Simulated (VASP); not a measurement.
# HfIr3 (Pm-3m) in VASP: a series of runs

The runs below take HfIr3 through single point, with PBE.

Everything below comes from runs of VASP 6.6.1. Logs are shortened: lines on timing, memory, paths and dates and some standing lists are left out, and cuts for length are marked.

### Step 1. The cell of the first run

It takes space group Pm-3m (No. 221, cubic). The conventional cell has a = 3.834 Å, b = 3.834 Å, c = 3.834 Å, α = 90.00°, β = 90.00°, γ = 90.00°. Hf (site symmetry m-3m) is surrounded by 12 Ir at 2.71 Å. Around Ir (site symmetry 4/mmm) lie 4 Hf at 2.71 Å and 8 Ir at 2.71 Å.

The cell comes from a database or a generator and needn't be the stable form of this composition.

### Step 2. Single point, PBE (Os replaced by Ir, lengths x 0.991, strained and moved within the space group)

Input file INCAR:

```
SYSTEM = HfIr3
PREC     = Accurate       ! precision mode
ENCUT    = 520            ! plane-wave cutoff, eV
EDIFF    = 1E-6           ! SCF threshold, eV
ISMEAR   = 0              ! smearing method
SIGMA    = 0.1            ! smearing width, eV
LREAL    = .FALSE.        ! projectors in reciprocal space
LASPH    = .TRUE.         ! aspherical terms in the spheres
NELM     = 100            ! most SCF steps
ALGO     = Normal         ! electronic algorithm
ISIF     = 2              ! what is computed and relaxed
LWAVE    = .FALSE.        ! write WAVECAR
LCHARG   = .FALSE.        ! write CHGCAR
GGA      = PE             ! functional
NBANDS   = 26             ! bands
```

Input file KPOINTS:

```
regular mesh
0
G
  6 6 6
  0 0 0
```

Input file POSCAR:

```
HfIr3
1.0
    3.8341244371      0.0000000000      0.0000000000
    0.0000000000      3.8341244371      0.0000000000
    0.0000000000      0.0000000000      3.8341244371
Hf Ir
1 3
Direct
    0.0000000000      0.0000000000      0.0000000000
    0.5000000000      0.5000000000      0.0000000000
    0.5000000000      0.0000000000      0.5000000000
    0.0000000000      0.5000000000      0.5000000000
```

Potentials or basis: VASP PAW PBE potentials, release 64 (Hf_pv, Ir).

Started as:

```sh
> cat potpaw_PBE.64/Hf_pv/POTCAR potpaw_PBE.64/Ir/POTCAR > POTCAR
> mpirun -np 1 vasp_std > vasp.out
```

OUTCAR:

```text
SYSTEM = HfIr3
   PREC = Accurate
   ENCUT = 520
   EDIFF = 1E-6
   ISMEAR = 0
   LREAL = .FALSE.
   LASPH = .TRUE.
   NELM = 100
   ISIF = 2
   GGA = PE

 ion  position               nearest neighbor table
   1  0.000  0.000  0.000-   2 2.71   3 2.71   4 2.71   3 2.71   4 2.71   2 2.71   4 2.71   4 2.71
                             2 2.71   3 2.71   3 2.71   2 2.71
   2  0.500  0.500  0.000-   1 2.71   3 2.71   4 2.71   3 2.71   4 2.71   1 2.71   3 2.71   3 2.71
                             1 2.71   4 2.71   4 2.71   1 2.71
   3  0.500  0.000  0.500-   1 2.71   2 2.71   4 2.71   1 2.71   2 2.71   2 2.71   4 2.71   2 2.71
                             1 2.71   4 2.71   1 2.71   4 2.71
   4  0.000  0.500  0.500-   1 2.71   2 2.71   3 2.71   1 2.71   2 2.71   1 2.71   3 2.71   1 2.71
                             2 2.71   3 2.71   2 2.71   3 2.71

  LATTYP: Found a simple cubic cell.
 ALAT       =     3.8341244371

  Lattice vectors:

 A1 = (   3.8341244371,   0.0000000000,   0.0000000000)
 A2 = (   0.0000000000,   3.8341244371,   0.0000000000)
 A3 = (   0.0000000000,   0.0000000000,   3.8341244371)

Analysis of symmetry for initial positions (statically):
=====================================================================
 Subroutine PRICEL returns:
 Original cell was already a primitive cell.

 Routine SETGRP: Setting up the symmetry group for a
 simple cubic supercell.

 Subroutine GETGRP returns: Found 48 space group operations
 (whereof 48 operations were pure point group operations)
 out of a pool of 48 trial point group operations.

The static configuration has the point symmetry O_h .

Analysis of symmetry for dynamics (positions and initial velocities):
=====================================================================
 Subroutine PRICEL returns:
 Original cell was already a primitive cell.

 Routine SETGRP: Setting up the symmetry group for a
 simple cubic supercell.

 Subroutine GETGRP returns: Found 48 space group operations
 (whereof 48 operations were pure point group operations)
 out of a pool of 48 trial point group operations.

The dynamic configuration has the point symmetry O_h .

 Subroutine INISYM returns: Found 48 space group operations
 (whereof 48 operations are pure point group operations),
 and found     1 'primitive' translations

----------------------------------------------------------------------------------------

                                     Primitive cell

  volume of cell :      56.3636

  direct lattice vectors                    reciprocal lattice vectors
     3.834124437  0.000000000  0.000000000     0.260815739  0.000000000  0.000000000
     0.000000000  3.834124437  0.000000000     0.000000000  0.260815739  0.000000000
     0.000000000  0.000000000  3.834124437     0.000000000  0.000000000  0.260815739

  length of vectors
     3.834124437  3.834124437  3.834124437     0.260815739  0.260815739  0.260815739

  position of ions in fractional coordinates (direct lattice)
     0.000000000  0.000000000  0.000000000
     0.500000000  0.500000000  0.000000000
     0.500000000  0.000000000  0.500000000
     0.000000000  0.500000000  0.500000000

  ion indices of the primitive-cell ions
   primitive index   ion index
                 1           1
                 2           2
                 3           3
                 4           4

----------------------------------------------------------------------------------------

 KPOINTS: regular mesh

Automatic generation of k-mesh.
 Grid dimensions read from file:
 generate k-points for:    6    6    6

 Generating k-lattice:

  Cartesian coordinates                     Fractional coordinates (reciprocal lattice)
     0.043469290  0.000000000  0.000000000     0.166666667  0.000000000  0.000000000
     0.000000000  0.043469290  0.000000000     0.000000000  0.166666667  0.000000000
     0.000000000  0.000000000  0.043469290     0.000000000  0.000000000  0.166666667

  Length of vectors
     0.043469290  0.043469290  0.043469290

  Shift w.r.t. Gamma in fractional coordinates (k-lattice)
     0.000000000  0.000000000  0.000000000

 Subroutine IBZKPT returns following result:
 ===========================================

 Found     20 irreducible k-points:

 Following reciprocal coordinates:
            Coordinates               Weight
  0.000000  0.000000  0.000000      1.000000
  0.166667  0.000000  0.000000      6.000000
  0.333333  0.000000  0.000000      6.000000
  0.500000  0.000000  0.000000      3.000000
  0.166667  0.166667  0.000000     12.000000
  0.333333  0.166667  0.000000     24.000000
[... 12 lines left out ...]
  0.500000  0.500000  0.333333      6.000000
  0.500000  0.500000  0.500000      1.000000
   k-points           NKPTS =     20   k-points in BZ     NKDIM =     20   number of bands    NBANDS=     26
   number of dos      NEDOS =    301   number of ions     NIONS =      4
   total plane-waves  NPLWV =  27000
   dimension x,y,z NGX =    30 NGY =   30 NGZ =   30
   dimension x,y,z NGXF=    60 NGYF=   60 NGZF=   60
   ions per type =               1   3
   NGX,Y,Z   is equivalent  to a cutoff of  13.01, 13.01, 13.01 a.u.
   NGXF,Y,Z  is equivalent  to a cutoff of  26.02, 26.02, 26.02 a.u.
 SYSTEM =  HfIr3
   PREC   = accura    normal or accurate (medium, high low for compatibility)
   ISTART =      0    job   : 0-new  1-cont  2-samecut
   ICHARG =      2    charge: 1-file 2-atom 10-const
   ISPIN  =      1    spin polarized calculation?
   LNONCOLLINEAR =      F non collinear calculations
   LSORBIT =      F    spin-orbit coupling
   LASPH  =      T    aspherical Exc in radial PAW
   ENCUT  =  520.0 eV  38.22 Ry    6.18 a.u.   7.13  7.13  7.13*2*pi/ulx,y,z
   NELM   =    100;   NELMIN=  2; NELMDL= -5     # of ELM steps
   EDIFF  = 0.1E-05   stopping-criterion for ELM
   LREAL  =      F    real-space projection
   EDIFFG = 0.1E-04   stopping-criterion for IOM
   NSW    =      0    number of steps for IOM
   IBRION =     -1    ionic relax: 0-MD 1-quasi-New 2-CG
   NFREE  =      0    steps in history (QN), initial steepest desc. (CG)
   ISIF   =      2    stress and relaxation
   ISYM   =      2    0-nonsym 1-usesym 2-fastsym
   POTIM  = 0.5000    time-step for ionic-motion
   TEBEG  =    0.0;   TEEND  =   0.0 temperature during run
   PSTRESS=    0.0 pullay stress
   NELECT =      37.0000    total number of electrons
   NUPDOWN=      -1.0000    fix difference up-down
   EMIN   =  10.00;   EMAX   =-10.00  energy-range for DOS
   EFERMI =   0.00;   METHOD = LEGACY
   ISMEAR =     0;   SIGMA  =   0.10  broadening in eV -4-tet -1-fermi 0-gaus
   EFERMI_NEDOS =   21; number of points for ismear=-14 and -15
   IALGO  =     38    algorithm
   IMIX   =      4    mixing-type and parameters
     AMIX     =   0.40;   BMIX     =  1.00
     AMIX_MAG =   1.60;   BMIX_MAG =  1.00
  volume/ion in A,a.u.               =      14.09        95.09
  Fermi-wavevector in a.u.,A,eV,Ry     =   1.422796  2.688694 27.542920  2.024348
  Thomas-Fermi vector in A             =   2.543461
   LORBIT       =      0    0 simple, 1 ext, 2 COOP (PROOUT), +10 PAW based schemes
   GGA     = PE    functional components
   LHFCALC =     F    Hartree Fock is set to
   AEXX    =    0.0000 exact exchange contribution
   IVDW    =     0    specifies the selected vdW correction
   LEPSILON=     F    determine dielectric tensor
   LRPA    =     F    only Hartree local field effects (RPA)
 non-spin polarized calculation
 Gauss-broadening in eV      SIGMA  =   0.10
  energy-cutoff  :      520.00
  volume of cell :       56.36
 maximum number of plane-waves:      1568
 NGX is ok and might be reduce to    30
   NGX = 15   NGY = 15   NGZ = 15

 number of electron      37.0000004 magnetization

 Free energy of the ion-electron system (eV)
  ---------------------------------------------------
  ext. energy  EPLUGINS =         0.00000000
  ---------------------------------------------------
  free energy    TOTEN  =       -39.10566382 eV

  energy without entropy =      -39.09265373  energy(sigma->0) =      -39.09915877

 E-fermi :   9.4247     XC(G=0): -13.8945

 val. band max:        9.3947541151   @ k =   0.1667   0.1667   0.1667
 cond. band min:       9.4598356868   @ k =   0.3333   0.3333   0.0000
 fundamental gap:      0.0650815717
 Fermi energy:         9.4247479251

 k-point     1 :       0.0000    0.0000    0.0000
  band No.  band energies     occupation
      1     -20.2428      2.00000
      2     -20.2428      2.00000
      3     -20.2428      2.00000
      4      -0.6271      2.00000
      5       2.3981      2.00000
      6       2.4572      2.00000
[... 18 lines left out ...]
     25      16.8352      0.00000
     26      16.8352      0.00000

 k-point     2 :       0.1667    0.0000    0.0000
  band No.  band energies     occupation
      1     -20.2763      2.00000
      2     -20.2492      2.00000
      3     -20.2492      2.00000
      4      -0.1811      2.00000
      5       2.6314      2.00000
      6       2.7560      2.00000
[... 18 lines left out ...]
     25      16.7549      0.00000
     26      17.0504      0.00000

 k-point     3 :       0.3333    0.0000    0.0000
  band No.  band energies     occupation
      1     -20.3424      2.00000
      2     -20.2620      2.00000
      3     -20.2620      2.00000
      4       1.0259      2.00000
      5       3.0111      2.00000
      6       3.5213      2.00000
[... 18 lines left out ...]
     25      16.6261      0.00000
     26      18.4391      0.00000

 k-point     4 :       0.5000    0.0000    0.0000
  band No.  band energies     occupation
      1     -20.3750      2.00000
      2     -20.2684      2.00000
      3     -20.2684      2.00000
      4       2.2306      2.00000
      5       2.8020      2.00000
      6       4.0012      2.00000
[... 18 lines left out ...]
     25      16.5754      0.00000
     26      18.1700      0.00000
[... 380 lines left out ...]
      1     -20.3143      2.00000
      2     -20.3110      2.00000
      3     -20.2878      2.00000
      4       2.4791      2.00000
      5       2.7053      2.00000
      6       3.0368      2.00000
[... 18 lines left out ...]
     25      15.1625      0.00000
     26      15.6037      0.00000

 k-point    19 :       0.5000    0.5000    0.3333
  band No.  band energies     occupation
      1     -20.3040      2.00000
      2     -20.3040      2.00000
      3     -20.2931      2.00000
      4       2.5073      2.00000
      5       2.5162      2.00000
      6       2.5162      2.00000
[... 18 lines left out ...]
     25      15.0195      0.00000
     26      15.0315      0.00000

 k-point    20 :       0.5000    0.5000    0.5000
  band No.  band energies     occupation
      1     -20.2936      2.00000
      2     -20.2936      2.00000
      3     -20.2936      2.00000
      4       2.2162      2.00000
      5       2.2162      2.00000
      6       2.2162      2.00000
[... 18 lines left out ...]
     25      13.8491      0.00000
     26      15.6608      0.00000

------------------------ aborting loop because EDIFF is reached ----------------------------------------

  FORCE on cell =-STRESS in cart. coord.  units (eV):
  Direction    XX          YY          ZZ          XY          YZ          ZX
  --------------------------------------------------------------------------------------
  -------------------------------------------------------------------------------------
  Total       12.5154331     12.5154331     12.5154331      0.0000000      0.0000000      0.0000000
  in kB      355.7606037    355.7606037    355.7606037      0.0000000      0.0000000      0.0000000
  external PRESSURE =     355.7606037 kB  Pullay stress =       0.0000000 kB

 VOLUME and BASIS-vectors are now :
 -----------------------------------------------------------------------------
  energy-cutoff  :      520.00
  volume of cell :       56.36
      direct lattice vectors                 reciprocal lattice vectors
     3.834124437  0.000000000  0.000000000     0.260815739  0.000000000  0.000000000
     0.000000000  3.834124437  0.000000000     0.000000000  0.260815739  0.000000000
     0.000000000  0.000000000  3.834124437     0.000000000  0.000000000  0.260815739

 POSITION                                       TOTAL-FORCE (eV/Angst)
 -----------------------------------------------------------------------------------
      0.00000      0.00000      0.00000         0.000000      0.000000      0.000000
      1.91706      1.91706      0.00000         0.000000      0.000000      0.000000
      1.91706      0.00000      1.91706         0.000000      0.000000      0.000000
      0.00000      1.91706      1.91706         0.000000      0.000000      0.000000
 -----------------------------------------------------------------------------------
    total drift:                                0.000000      0.000000     -0.000000

  FREE ENERGIE OF THE ION-ELECTRON SYSTEM (eV)
  ---------------------------------------------------
  free  energy   TOTEN  =       -39.1056638195 eV

  energy  without entropy=      -39.0926537259  energy(sigma->0) =      -39.09915877
```

Wall time 17 s (1 thread of Intel Xeon Platinum 8488C (Sapphire Rapids), shared host); peak memory 0.18 GiB.

What came out:

* Free energy: -39.1057 eV
* Pressure: 35.6 GPa
* Band gap on the k mesh: none (metal or under the smearing width)

Levels at points of the mesh, in eV from the Fermi level:
| k point | band 15 | band 16 | band 17 | band 18 | band 19 | band 20 | band 21 | band 22 |
| --- | --- | --- | --- | --- | --- | --- | --- | --- |
| (0.00, 0.00, 0.00) | 0.06 | 1.58 | 2.23 | 2.23 | 2.23 | 3.22 | 3.22 | 3.22 |
| (0.50, 0.00, 0.00) | -1.87 | -1.27 | -1.13 | -1.13 | 0.46 | 2.15 | 2.15 | 2.23 |
| (0.50, 0.50, 0.00) | -1.86 | -1.82 | -1.75 | -1.75 | -0.75 | -0.69 | 3.14 | 3.14 |
| (0.50, 0.50, 0.50) | -1.82 | -0.20 | 1.05 | 1.05 | 1.05 | 1.62 | 1.62 | 1.62 |

Caveat: so large a pressure means that the cell lies far from this level's equilibrium, or that cutoff or potentials fall short. Spin-orbit coupling is left out, which matters for the levels of Hf, Ir.

[end of part 1 of 2]
